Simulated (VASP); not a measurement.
# LuHg (P1) in VASP: single point with LDA

Aim: the single point of LuHg with LDA.

All numbers are computed with VASP 6.6.1; they aren't measurements. Logs are shortened: lines on timing, memory, paths and dates and some standing lists are left out, and cuts for length are marked.

## 1. The cell of the first run

The typed cell holds 4 atoms: a = 7.214 Å, b = 3.607 Å, c = 3.607 Å, α = 90.00°, β = 90.00°, γ = 90.00°.

## 2. Single point, LDA

The input, INCAR:

```
SYSTEM = LuHg
PREC = Accurate
ENCUT = 520
EDIFF = 1E-7
ISMEAR = -1
SIGMA = 0.08
LREAL = .FALSE.
LASPH = .TRUE.
NELM = 100
ALGO = Normal
ISIF = 2
LWAVE = .FALSE.
LCHARG = .FALSE.
GGA = CA
NBANDS = 45
```

The input, KPOINTS:

```
regular mesh
0
G
  3 5 5
  0 0 0
```

The input, POSCAR:

```
LuHg
1.0
    7.2140000000      0.0000000000      0.0000000000
    0.0000000000      3.6070000000      0.0000000000
    0.0000000000      0.0000000000      3.6070000000
Lu Hg
2 2
Direct
    0.2618706681      0.5139004713      0.4894233435
    0.7552420294      0.4780898253      0.5012863876
   -0.0070733296      0.0099933463     -0.0029345717
    0.4921467979     -0.0030069310      0.0110379817
```

Potentials or basis: VASP PAW PBE potentials, release 64 (Lu, Hg).

Started as:

```sh
> cat potpaw_PBE.64/Lu/POTCAR potpaw_PBE.64/Hg/POTCAR > POTCAR
> mpirun -np 1 vasp_std > vasp.out
```

OUTCAR:

```text
SYSTEM = LuHg
   PREC = Accurate
   ENCUT = 520
   EDIFF = 1E-7
   ISMEAR = -1
   LREAL = .FALSE.
   LASPH = .TRUE.
   NELM = 100
   ISIF = 2
   GGA = CA

 ion  position               nearest neighbor table
   1  0.262  0.514  0.489-   4 2.96   4 3.04   4 3.06   4 3.13   3 3.18   3 3.20   3 3.21   3 3.23
                             2 3.56   2 3.66
   2  0.755  0.478  0.501-   3 3.00   3 3.02   4 3.12   3 3.13   3 3.15   4 3.16   4 3.20   4 3.24
                             1 3.56   1 3.66
   3  0.993  0.010  0.997-   2 3.00   2 3.02   2 3.13   2 3.15   1 3.18   1 3.20   1 3.21   1 3.23
                             4 3.60   4 3.61
   4  0.492  0.997  0.011-   1 2.96   1 3.04   1 3.06   2 3.12   1 3.13   2 3.16   2 3.20   2 3.24
                             3 3.60   3 3.61

  LATTYP: Found a simple tetragonal cell.
 ALAT       =     3.6070000000
 C/A-ratio  =     2.0000000000

  Lattice vectors:

 A1 = (   0.0000000000,   3.6070000000,   0.0000000000)
 A2 = (   0.0000000000,   0.0000000000,   3.6070000000)
 A3 = (   7.2140000000,   0.0000000000,   0.0000000000)

Analysis of symmetry for initial positions (statically):
=====================================================================
 Subroutine PRICEL returns:
 Original cell was already a primitive cell.

 Routine SETGRP: Setting up the symmetry group for a
 simple tetragonal supercell.

 Subroutine GETGRP returns: Found  1 space group operations
 (whereof  1 operations were pure point group operations)
 out of a pool of 16 trial point group operations.

The static configuration has the point symmetry C_1 .

Analysis of symmetry for dynamics (positions and initial velocities):
=====================================================================
 Subroutine PRICEL returns:
 Original cell was already a primitive cell.

 Routine SETGRP: Setting up the symmetry group for a
 simple tetragonal supercell.

 Subroutine GETGRP returns: Found  1 space group operations
 (whereof  1 operations were pure point group operations)
 out of a pool of 16 trial point group operations.

The dynamic configuration has the point symmetry C_1 .

 Subroutine INISYM returns: Found  1 space group operations
 (whereof  1 operations are pure point group operations),
 and found     1 'primitive' translations

----------------------------------------------------------------------------------------

                                     Primitive cell

  volume of cell :      93.8574

[... 91 lines left out ...]
   NELM   =    100;   NELMIN=  2; NELMDL= -5     # of ELM steps
   EDIFF  = 0.1E-06   stopping-criterion for ELM
   LREAL  =      F    real-space projection
   EDIFFG = 0.1E-05   stopping-criterion for IOM
   NSW    =      0    number of steps for IOM
   IBRION =     -1    ionic relax: 0-MD 1-quasi-New 2-CG
   NFREE  =      0    steps in history (QN), initial steepest desc. (CG)
   ISIF   =      2    stress and relaxation
   ISYM   =      2    0-nonsym 1-usesym 2-fastsym
   POTIM  = 0.5000    time-step for ionic-motion
   TEBEG  =    0.0;   TEEND  =   0.0 temperature during run
   PSTRESS=    0.0 pullay stress
   NELECT =      74.0000    total number of electrons
   NUPDOWN=      -1.0000    fix difference up-down
   EMIN   =  10.00;   EMAX   =-10.00  energy-range for DOS
   EFERMI =   0.00;   METHOD = LEGACY
   ISMEAR =    -1;   SIGMA  =   0.08  broadening in eV -4-tet -1-fermi 0-gaus
   EFERMI_NEDOS =   21; number of points for ismear=-14 and -15
   IALGO  =     38    algorithm
   IMIX   =      4    mixing-type and parameters
     AMIX     =   0.40;   BMIX     =  1.00
     AMIX_MAG =   1.60;   BMIX_MAG =  1.00
  volume/ion in A,a.u.               =      23.46       158.35
  Fermi-wavevector in a.u.,A,eV,Ry     =   1.512386  2.857995 31.120754  2.287311
  Thomas-Fermi vector in A             =   2.622317
   LORBIT       =      0    0 simple, 1 ext, 2 COOP (PROOUT), +10 PAW based schemes
   GGA     = CA    functional components
   LHFCALC =     F    Hartree Fock is set to
   AEXX    =    0.0000 exact exchange contribution
   IVDW    =     0    specifies the selected vdW correction
   LEPSILON=     F    determine dielectric tensor
   LRPA    =     F    only Hartree local field effects (RPA)
 non-spin polarized calculation
  energy-cutoff  :      520.00
  volume of cell :       93.86
 maximum number of plane-waves:      2554
 NGX is ok and might be reduce to    54
   NGX = 27   NGY = 13   NGZ = 13

 number of electron      74.0000000 magnetization

 Free energy of the ion-electron system (eV)
  ---------------------------------------------------
  ext. energy  EPLUGINS =         0.00000000
  ---------------------------------------------------
  free energy    TOTEN  =       -14.49200192 eV

  energy without entropy =      -14.39896604  energy(sigma->0) =      -14.44548398

 E-fermi :   3.3834     XC(G=0): -11.6932

 val. band max:        3.3773136390   @ k =   0.3333   0.2000  -0.2000
 cond. band min:       3.3843329770   @ k =   0.3333  -0.2000   0.2000
 fundamental gap:      0.0070193380
 Fermi energy:         3.3834315614

 k-point     1 :       0.0000    0.0000    0.0000
  band No.  band energies     occupation
      1     -53.1845      2.00000
      2     -53.1765      2.00000
      3     -24.1565      2.00000
      4     -23.9674      2.00000
      5     -23.9664      2.00000
      6     -23.9648      2.00000
[... 1141 lines left out ...]
     44       7.1606      0.00000
     45       7.4595      0.00000

 [... further k-points ...]

------------------------ aborting loop because EDIFF is reached ----------------------------------------

  FORCE on cell =-STRESS in cart. coord.  units (eV):
  Direction    XX          YY          ZZ          XY          YZ          ZX
  --------------------------------------------------------------------------------------
  -------------------------------------------------------------------------------------
  Total       -2.0328896     -1.8298005     -1.7894497     -0.0443002     -0.0543498     -0.0939969
  in kB      -34.7021161    -31.2353151    -30.5465144     -0.7562196     -0.9277691     -1.6045587
  external PRESSURE =     -32.1613152 kB  Pullay stress =       0.0000000 kB

 VOLUME and BASIS-vectors are now :
 -----------------------------------------------------------------------------
  energy-cutoff  :      520.00
  volume of cell :       93.86
      direct lattice vectors                 reciprocal lattice vectors
     7.214000000  0.000000000  0.000000000     0.138619351  0.000000000  0.000000000
     0.000000000  3.607000000  0.000000000     0.000000000  0.277238703  0.000000000
     0.000000000  0.000000000  3.607000000     0.000000000  0.000000000  0.277238703

 POSITION                                       TOTAL-FORCE (eV/Angst)
 -----------------------------------------------------------------------------------
      1.88913      1.85364      1.76535        -0.366109     -0.169799      0.148323
      5.44832      1.72447      1.80814        -0.103830      0.254899     -0.026864
      7.16297      0.03605      3.59641         0.224681     -0.140048      0.008782
      3.55035      3.59615      0.03981         0.245259      0.054947     -0.130242
 -----------------------------------------------------------------------------------
    total drift:                               -0.000600      0.000301     -0.000299

  FREE ENERGIE OF THE ION-ELECTRON SYSTEM (eV)
  ---------------------------------------------------
  free  energy   TOTEN  =       -14.4920019229 eV

  energy  without entropy=      -14.3989660386  energy(sigma->0) =      -14.44548398
```

OSZICAR:

```text
N       E                     dE             d eps       ncg     rms          rms(c)
DAV:   1     0.622059718324E+03    0.62206E+03   -0.30167E+04  5134   0.535E+03
DAV:   2     0.697186406222E+02   -0.55234E+03   -0.52825E+03  4068   0.794E+02
DAV:   3    -0.676388239599E+01   -0.76483E+02   -0.74643E+02  3712   0.184E+02
DAV:   4    -0.153254141278E+02   -0.85615E+01   -0.84703E+01  5728   0.478E+01
DAV:   5    -0.156299098179E+02   -0.30450E+00   -0.30398E+00  4844   0.814E+00    0.899E+00
DAV:   6    -0.145753622410E+02    0.10545E+01   -0.36621E+00  5030   0.146E+01    0.475E+00
DAV:   7    -0.145183629478E+02    0.56999E-01   -0.31905E-01  5429   0.643E+00    0.245E+00
DAV:   8    -0.144923731111E+02    0.25990E-01   -0.73504E-02  5581   0.546E+00    0.194E-01
DAV:   9    -0.144919520352E+02    0.42108E-03   -0.95532E-03  5314   0.206E+00    0.124E-01
DAV:  10    -0.144919254405E+02    0.26595E-04   -0.21752E-03  4793   0.839E-01    0.973E-02
DAV:  11    -0.144919938691E+02   -0.68429E-04   -0.76108E-04  4160   0.229E-01    0.392E-02
DAV:  12    -0.144920046497E+02   -0.10781E-04   -0.15447E-04  5519   0.303E-01    0.242E-02
DAV:  13    -0.144920024724E+02    0.21773E-05   -0.43125E-05  5246   0.381E-01    0.780E-03
DAV:  14    -0.144920017552E+02    0.71718E-06   -0.91869E-06  5825   0.997E-02    0.316E-03
DAV:  15    -0.144920020078E+02   -0.25264E-06   -0.43061E-06  6177   0.537E-02    0.308E-03
DAV:  16    -0.144920019128E+02    0.95079E-07   -0.18450E-06  4945   0.402E-02    0.127E-03
DAV:  17    -0.144920019229E+02   -0.10150E-07   -0.26431E-07  3081   0.646E-03
   1 F= -.14492002E+02 E0= -.14445484E+02  d E =-.930359E-01
```

Run time: 3.4 min. Hardware: 1 thread of AMD EPYC 7R43 (Zen 3), shared host; peak memory 0.23 GiB.

Results:

| Quantity | Value |
| --- | --- |
| Free energy | -14.4920 eV |
| Pressure | -3.2 GPa |
| Largest force | 0.430 eV/Å |
| Band gap on the k mesh | zero (bands 37 and 38 overlap by 1.38 eV) |

Forces on the atoms (eV/Å):
```
Lu  -0.366 -0.170  0.148
Lu  -0.104  0.255 -0.027
Hg   0.225 -0.140  0.009
Hg   0.245  0.055 -0.130
```

Levels at points of the mesh, in eV from the Fermi level:
```csv
k point,band 34,band 35,band 36,band 37,band 38,band 39,band 40,band 41
"(0.00, 0.00, 0.00)",-5.21,-4.51,0.06,0.33,0.38,1.16,1.18,4.01
```

Caveat: the cell stands under tension; the PAW data sets were made with another functional, which shifts forces and pressure a little; spin-orbit coupling is left out, which moves the levels of the heavy elements.
